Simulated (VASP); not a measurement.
# GaIr (Pm-3m) in VASP: a series of runs

The runs below take GaIr through single point, with PBEsol.

Program: VASP 6.6.1. These are calculated values, not measurements. Logs are shortened: lines on timing, memory, paths and dates and some standing lists are left out, and cuts for length are marked.

## Step 1: The crystal as given

It takes space group Pm-3m (No. 221, cubic). Conventional cell: a = 3.004 Å, b = 3.004 Å, c = 3.004 Å, α = 90.00°, β = 90.00°, γ = 90.00°. Around Ga (site symmetry m-3m) lie 8 Ir at 2.60 Å. Ir (site symmetry m-3m) is surrounded by 8 Ga at 2.60 Å.

## Step 2: Single point, PBEsol

File INCAR:

```
ALGO = Normal ; EDIFF = 1E-6
ENCUT = 520 ; GGA = PS
ISIF = 2 ; ISMEAR = 1
LASPH = True ; LCHARG = False
LREAL = False ; LWAVE = False
NBANDS = 18 ; NELM = 80
PREC = Accurate ; SIGMA = 0.5
```

File KPOINTS:

```
k-points
0
Gamma
  10 10 10
```

File POSCAR:

```
GaIr
1.0
    3.0040000000      0.0000000000      0.0000000000
    0.0000000000      3.0040000000      0.0000000000
    0.0000000000      0.0000000000      3.0040000000
Ga Ir
1 1
Direct
    0.0000000000      0.0000000000      0.0000000000
    0.5000000000      0.5000000000      0.5000000000
```

Potentials or basis: VASP PAW PBE potentials, release 64 (Ga_d, Ir).

Launch:

```console
cat potpaw_PBE.64/Ga_d/POTCAR potpaw_PBE.64/Ir/POTCAR > POTCAR
mpirun -np 1 vasp_std > vasp.out
```

OUTCAR:

```text
EDIFF = 1E-6
   ENCUT = 520
   GGA = PS
   ISIF = 2
   ISMEAR = 1
   LASPH = True
   LREAL = False
   NELM = 80
   PREC = Accurate

 ion  position               nearest neighbor table
   1  0.000  0.000  0.000-   2 2.60   2 2.60   2 2.60   2 2.60   2 2.60   2 2.60   2 2.60   2 2.60

   2  0.500  0.500  0.500-   1 2.60   1 2.60   1 2.60   1 2.60   1 2.60   1 2.60   1 2.60   1 2.60

  LATTYP: Found a simple cubic cell.
 ALAT       =     3.0040000000

  Lattice vectors:

 A1 = (   3.0040000000,   0.0000000000,   0.0000000000)
 A2 = (   0.0000000000,   3.0040000000,   0.0000000000)
 A3 = (   0.0000000000,   0.0000000000,   3.0040000000)

Analysis of symmetry for initial positions (statically):
=====================================================================
 Subroutine PRICEL returns:
 Original cell was already a primitive cell.

 Routine SETGRP: Setting up the symmetry group for a
 simple cubic supercell.

 Subroutine GETGRP returns: Found 48 space group operations
 (whereof 48 operations were pure point group operations)
 out of a pool of 48 trial point group operations.

The static configuration has the point symmetry O_h .

Analysis of symmetry for dynamics (positions and initial velocities):
=====================================================================
 Subroutine PRICEL returns:
 Original cell was already a primitive cell.

 Routine SETGRP: Setting up the symmetry group for a
 simple cubic supercell.

 Subroutine GETGRP returns: Found 48 space group operations
 (whereof 48 operations were pure point group operations)
 out of a pool of 48 trial point group operations.

The dynamic configuration has the point symmetry O_h .

 Subroutine INISYM returns: Found 48 space group operations
 (whereof 48 operations are pure point group operations),
 and found     1 'primitive' translations

----------------------------------------------------------------------------------------

                                     Primitive cell

  volume of cell :      27.1081

  direct lattice vectors                    reciprocal lattice vectors
     3.004000000  0.000000000  0.000000000     0.332889481  0.000000000  0.000000000
     0.000000000  3.004000000  0.000000000     0.000000000  0.332889481  0.000000000
     0.000000000  0.000000000  3.004000000     0.000000000  0.000000000  0.332889481

  length of vectors
     3.004000000  3.004000000  3.004000000     0.332889481  0.332889481  0.332889481

  position of ions in fractional coordinates (direct lattice)
     0.000000000  0.000000000  0.000000000
     0.500000000  0.500000000  0.500000000

  ion indices of the primitive-cell ions
   primitive index   ion index
                 1           1
                 2           2

----------------------------------------------------------------------------------------

 KPOINTS: k-points

Automatic generation of k-mesh.
 Grid dimensions read from file:
 generate k-points for:   10   10   10

 Generating k-lattice:

  Cartesian coordinates                     Fractional coordinates (reciprocal lattice)
     0.033288948  0.000000000  0.000000000     0.100000000  0.000000000  0.000000000
     0.000000000  0.033288948  0.000000000     0.000000000  0.100000000  0.000000000
     0.000000000  0.000000000  0.033288948     0.000000000  0.000000000  0.100000000

  Length of vectors
     0.033288948  0.033288948  0.033288948

  Shift w.r.t. Gamma in fractional coordinates (k-lattice)
     0.000000000  0.000000000  0.000000000

 Subroutine IBZKPT returns following result:
 ===========================================

 Found     56 irreducible k-points:

 Following reciprocal coordinates:
            Coordinates               Weight
  0.000000  0.000000  0.000000      1.000000
  0.100000  0.000000  0.000000      6.000000
  0.200000  0.000000  0.000000      6.000000
  0.300000  0.000000  0.000000      6.000000
  0.400000  0.000000  0.000000      6.000000
  0.500000  0.000000  0.000000      3.000000
[... 16 lines left out ...]
  0.200000  0.100000  0.100000     24.000000
  0.300000  0.100000  0.100000     24.000000
 [... further k-points ...]
   k-points           NKPTS =     56   k-points in BZ     NKDIM =     56   number of bands    NBANDS=     18
   number of dos      NEDOS =    301   number of ions     NIONS =      2
   total plane-waves  NPLWV =  13824
   dimension x,y,z NGX =    24 NGY =   24 NGZ =   24
   dimension x,y,z NGXF=    48 NGYF=   48 NGZF=   48
   ions per type =               1   1
   NGX,Y,Z   is equivalent  to a cutoff of  13.28, 13.28, 13.28 a.u.
   NGXF,Y,Z  is equivalent  to a cutoff of  26.56, 26.56, 26.56 a.u.
 SYSTEM =  unknown system
   PREC   = accura    normal or accurate (medium, high low for compatibility)
   ISTART =      0    job   : 0-new  1-cont  2-samecut
   ICHARG =      2    charge: 1-file 2-atom 10-const
   ISPIN  =      1    spin polarized calculation?
   LNONCOLLINEAR =      F non collinear calculations
   LSORBIT =      F    spin-orbit coupling
   LASPH  =      T    aspherical Exc in radial PAW
   ENCUT  =  520.0 eV  38.22 Ry    6.18 a.u.   5.59  5.59  5.59*2*pi/ulx,y,z
   NELM   =     80;   NELMIN=  2; NELMDL= -5     # of ELM steps
   EDIFF  = 0.1E-05   stopping-criterion for ELM
   LREAL  =      F    real-space projection
   EDIFFG = 0.1E-04   stopping-criterion for IOM
   NSW    =      0    number of steps for IOM
   IBRION =     -1    ionic relax: 0-MD 1-quasi-New 2-CG
   NFREE  =      0    steps in history (QN), initial steepest desc. (CG)
   ISIF   =      2    stress and relaxation
   ISYM   =      2    0-nonsym 1-usesym 2-fastsym
   POTIM  = 0.5000    time-step for ionic-motion
   TEBEG  =    0.0;   TEEND  =   0.0 temperature during run
   PSTRESS=    0.0 pullay stress
   NELECT =      22.0000    total number of electrons
   NUPDOWN=      -1.0000    fix difference up-down
   EMIN   =  10.00;   EMAX   =-10.00  energy-range for DOS
   EFERMI =   0.00;   METHOD = LEGACY
   ISMEAR =     1;   SIGMA  =   0.50  broadening in eV -4-tet -1-fermi 0-gaus
   EFERMI_NEDOS =   21; number of points for ismear=-14 and -15
   IALGO  =     38    algorithm
   IMIX   =      4    mixing-type and parameters
     AMIX     =   0.40;   BMIX     =  1.00
     AMIX_MAG =   1.60;   BMIX_MAG =  1.00
  volume/ion in A,a.u.               =      13.55        91.47
  Fermi-wavevector in a.u.,A,eV,Ry     =   1.527035  2.885679 31.726574  2.331837
  Thomas-Fermi vector in A             =   2.634987
   LORBIT       =      0    0 simple, 1 ext, 2 COOP (PROOUT), +10 PAW based schemes
   GGA     = PS    functional components
   LHFCALC =     F    Hartree Fock is set to
   AEXX    =    0.0000 exact exchange contribution
   IVDW    =     0    specifies the selected vdW correction
   LEPSILON=     F    determine dielectric tensor
   LRPA    =     F    only Hartree local field effects (RPA)
 non-spin polarized calculation
 Methfessel and Paxton  Order N= 1 SIGMA  =   0.50
  energy-cutoff  :      520.00
  volume of cell :       27.11
 maximum number of plane-waves:       740
 NGX is ok and might be reduce to    24
   NGX = 11   NGY = 11   NGZ = 11

 number of electron      22.0000007 magnetization

 Free energy of the ion-electron system (eV)
  ---------------------------------------------------
  ext. energy  EPLUGINS =         0.00000000
  ---------------------------------------------------
  free energy    TOTEN  =       -13.98040826 eV

  energy without entropy =      -13.98016897  energy(sigma->0) =      -13.98032850

 E-fermi :  10.0148     XC(G=0): -13.6570

 val. band max:        9.9989917524   @ k =   0.5000   0.4000   0.0000
 cond. band min:      10.0601854869   @ k =   0.5000   0.3000   0.3000
 fundamental gap:      0.0611937345
 Fermi energy:        10.0148288475

 k-point     1 :       0.0000    0.0000    0.0000
  band No.  band energies     occupation
      1      -5.5725      2.00000
      2      -5.5725      2.00000
      3      -5.3027      2.00000
      4      -5.3027      2.00000
      5      -5.3027      2.00000
      6      -3.0603      2.00000
[... 10 lines left out ...]
     17      22.6650      0.00000
     18      28.2217      0.00000

 k-point     2 :       0.1000    0.0000    0.0000
  band No.  band energies     occupation
      1      -5.5655      2.00000
      2      -5.5479      2.00000
      3      -5.3077      2.00000
      4      -5.3077      2.00000
      5      -5.2996      2.00000
      6      -2.8581      2.00000
[... 10 lines left out ...]
     17      23.4112      0.00000
     18      28.3133      0.00000

 k-point     3 :       0.2000    0.0000    0.0000
  band No.  band energies     occupation
      1      -5.5473      2.00000
      2      -5.4846      2.00000
      3      -5.3206      2.00000
      4      -5.3206      2.00000
      5      -5.2912      2.00000
      6      -2.2627      2.00000
[... 10 lines left out ...]
     17      25.8668      0.00000
     18      27.7734      0.00000

 k-point     4 :       0.3000    0.0000    0.0000
  band No.  band energies     occupation
      1      -5.5247      2.00000
      2      -5.4080      2.00000
      3      -5.3364      2.00000
      4      -5.3364      2.00000
      5      -5.2809      2.00000
      6      -1.3078      2.00000
[... 375 lines left out ...]
      4      -5.3183      2.00000
      5      -5.3035      2.00000
      6      -2.4564      2.00000
[... 10 lines left out ...]
     17      22.8281      0.00000
     18      28.3734      0.00000

 k-point    23 :       0.2000    0.1000    0.1000
  band No.  band energies     occupation
      1      -5.5114      2.00000
      2      -5.4633      2.00000
      3      -5.3396      2.00000
      4      -5.3320      2.00000
      5      -5.3040      2.00000
      6      -1.8722      2.00000
[... 10 lines left out ...]
     17      25.3596      0.00000
     18      26.0468      0.00000

 k-point    24 :       0.3000    0.1000    0.1000
  band No.  band energies     occupation
      1      -5.4929      2.00000
      2      -5.3872      2.00000
      3      -5.3679      2.00000
      4      -5.3487      2.00000
      5      -5.3007      2.00000
      6      -0.9447      2.00000
[... 10 lines left out ...]
     17      23.7712      0.00000
     18      25.7837      0.00000

 [... further k-points ...]
[... 5 lines left out ...]
  --------------------------------------------------------------------------------------
  -------------------------------------------------------------------------------------
  Total        0.7639003      0.7639003      0.7639003     -0.0000000      0.0000000     -0.0000000
  in kB       45.1489324     45.1489324     45.1489324     -0.0000000      0.0000000     -0.0000000
  external PRESSURE =      45.1489324 kB  Pullay stress =       0.0000000 kB

 VOLUME and BASIS-vectors are now :
 -----------------------------------------------------------------------------
  energy-cutoff  :      520.00
  volume of cell :       27.11
      direct lattice vectors                 reciprocal lattice vectors
     3.004000000  0.000000000  0.000000000     0.332889481  0.000000000  0.000000000
     0.000000000  3.004000000  0.000000000     0.000000000  0.332889481  0.000000000
     0.000000000  0.000000000  3.004000000     0.000000000  0.000000000  0.332889481

 POSITION                                       TOTAL-FORCE (eV/Angst)
 -----------------------------------------------------------------------------------
      0.00000      0.00000      0.00000         0.000000      0.000000      0.000000
      1.50200      1.50200      1.50200         0.000000      0.000000      0.000000
 -----------------------------------------------------------------------------------
    total drift:                                0.000000      0.000000     -0.000000

  FREE ENERGIE OF THE ION-ELECTRON SYSTEM (eV)
  ---------------------------------------------------
  free  energy   TOTEN  =       -13.9804082634 eV

  energy  without entropy=      -13.9801689692  energy(sigma->0) =      -13.98032850
```

Wall time 28 s (1 thread of Intel Xeon Platinum 8259CL at 2.50GHz (Skylake/Cascade Lake), shared host); peak memory 0.15 GiB.

What came out:

* Free energy: -13.9804 eV
* Pressure: 4.5 GPa
* Band gap on the k mesh: none (metal or under the smearing width)

Levels at points of the mesh, in eV from the Fermi level:
| k point | band 7 | band 8 | band 9 | band 10 | band 11 | band 12 | band 13 | band 14 | band 15 | band 16 |
| --- | --- | --- | --- | --- | --- | --- | --- | --- | --- | --- |
| (0.00, 0.00, 0.00) | -5.27 | -5.27 | -1.47 | -1.47 | -1.47 | 3.82 | 3.82 | 3.82 | 9.45 | 12.65 |
| (0.50, 0.00, 0.00) | -8.41 | -4.94 | -3.70 | -3.70 | -1.42 | 0.26 | 8.74 | 11.06 | 11.06 | 11.17 |
| (0.50, 0.50, 0.00) | -5.00 | -3.53 | -3.53 | -2.67 | -2.67 | -0.18 | 2.90 | 3.60 | 8.41 | 12.59 |
| (0.50, 0.50, 0.50) | -6.82 | -6.82 | -1.67 | -0.07 | -0.07 | 3.47 | 3.47 | 3.47 | 6.39 | 7.32 |

Caveat: the PAW data sets were made with another functional, which shifts forces and pressure a little.

## Step 3: Single point, PBEsol

File INCAR:

```
SYSTEM = GaIr
PREC = Accurate ; ENCUT = 520
EDIFF = 1E-6 ; ISMEAR = 1
SIGMA = 0.3 ; LREAL = .FALSE.
LASPH = .TRUE. ; NELM = 60
ALGO = Normal ; ISIF = 2
LWAVE = .FALSE. ; LCHARG = .TRUE.
GGA = PS ; LELF = .TRUE.
LVHAR = .TRUE. ; NBANDS = 18
```

File KPOINTS:

```
Automatic mesh
0
G
  10 10 10
  0 0 0
```

POSCAR is that of step 2.

Potentials or basis: VASP PAW PBE potentials, release 64 (Ga_d, Ir).

Launch:

```console
cat potpaw_PBE.64/Ga_d/POTCAR potpaw_PBE.64/Ir/POTCAR > POTCAR
mpirun -np 1 vasp_std > vasp.out
```

Run time: 25 s. Hardware: 1 thread of Intel Xeon Platinum 8259CL at 2.50GHz (Skylake/Cascade Lake), shared host; peak memory 0.16 GiB.

The run converged. Its results:

```
Free energy            : -13.9812 eV
Pressure               : 4.5 GPa
Band gap on the k mesh : none (metal or under the smearing width)
```

Levels at points of the mesh, in eV from the Fermi level:
```
           k point  band 7  band 8  band 9  band 10  band 11  band 12  band 13  band 14  band 15  band 16
(0.00, 0.00, 0.00)   -5.32   -5.32   -1.52    -1.52    -1.52     3.78     3.78     3.78     9.41    12.61
(0.50, 0.00, 0.00)   -8.45   -4.99   -3.75    -3.75    -1.47     0.22     8.70    11.02    11.02    11.12
(0.50, 0.50, 0.00)   -5.04   -3.57   -3.57    -2.72    -2.72    -0.22     2.85     3.55     8.36    12.54
(0.50, 0.50, 0.50)   -6.86   -6.86   -1.71    -0.12    -0.12     3.43     3.43     3.43     6.34     7.28
```

Caveat: the PAW data sets were made with another functional, which shifts forces and pressure a little.
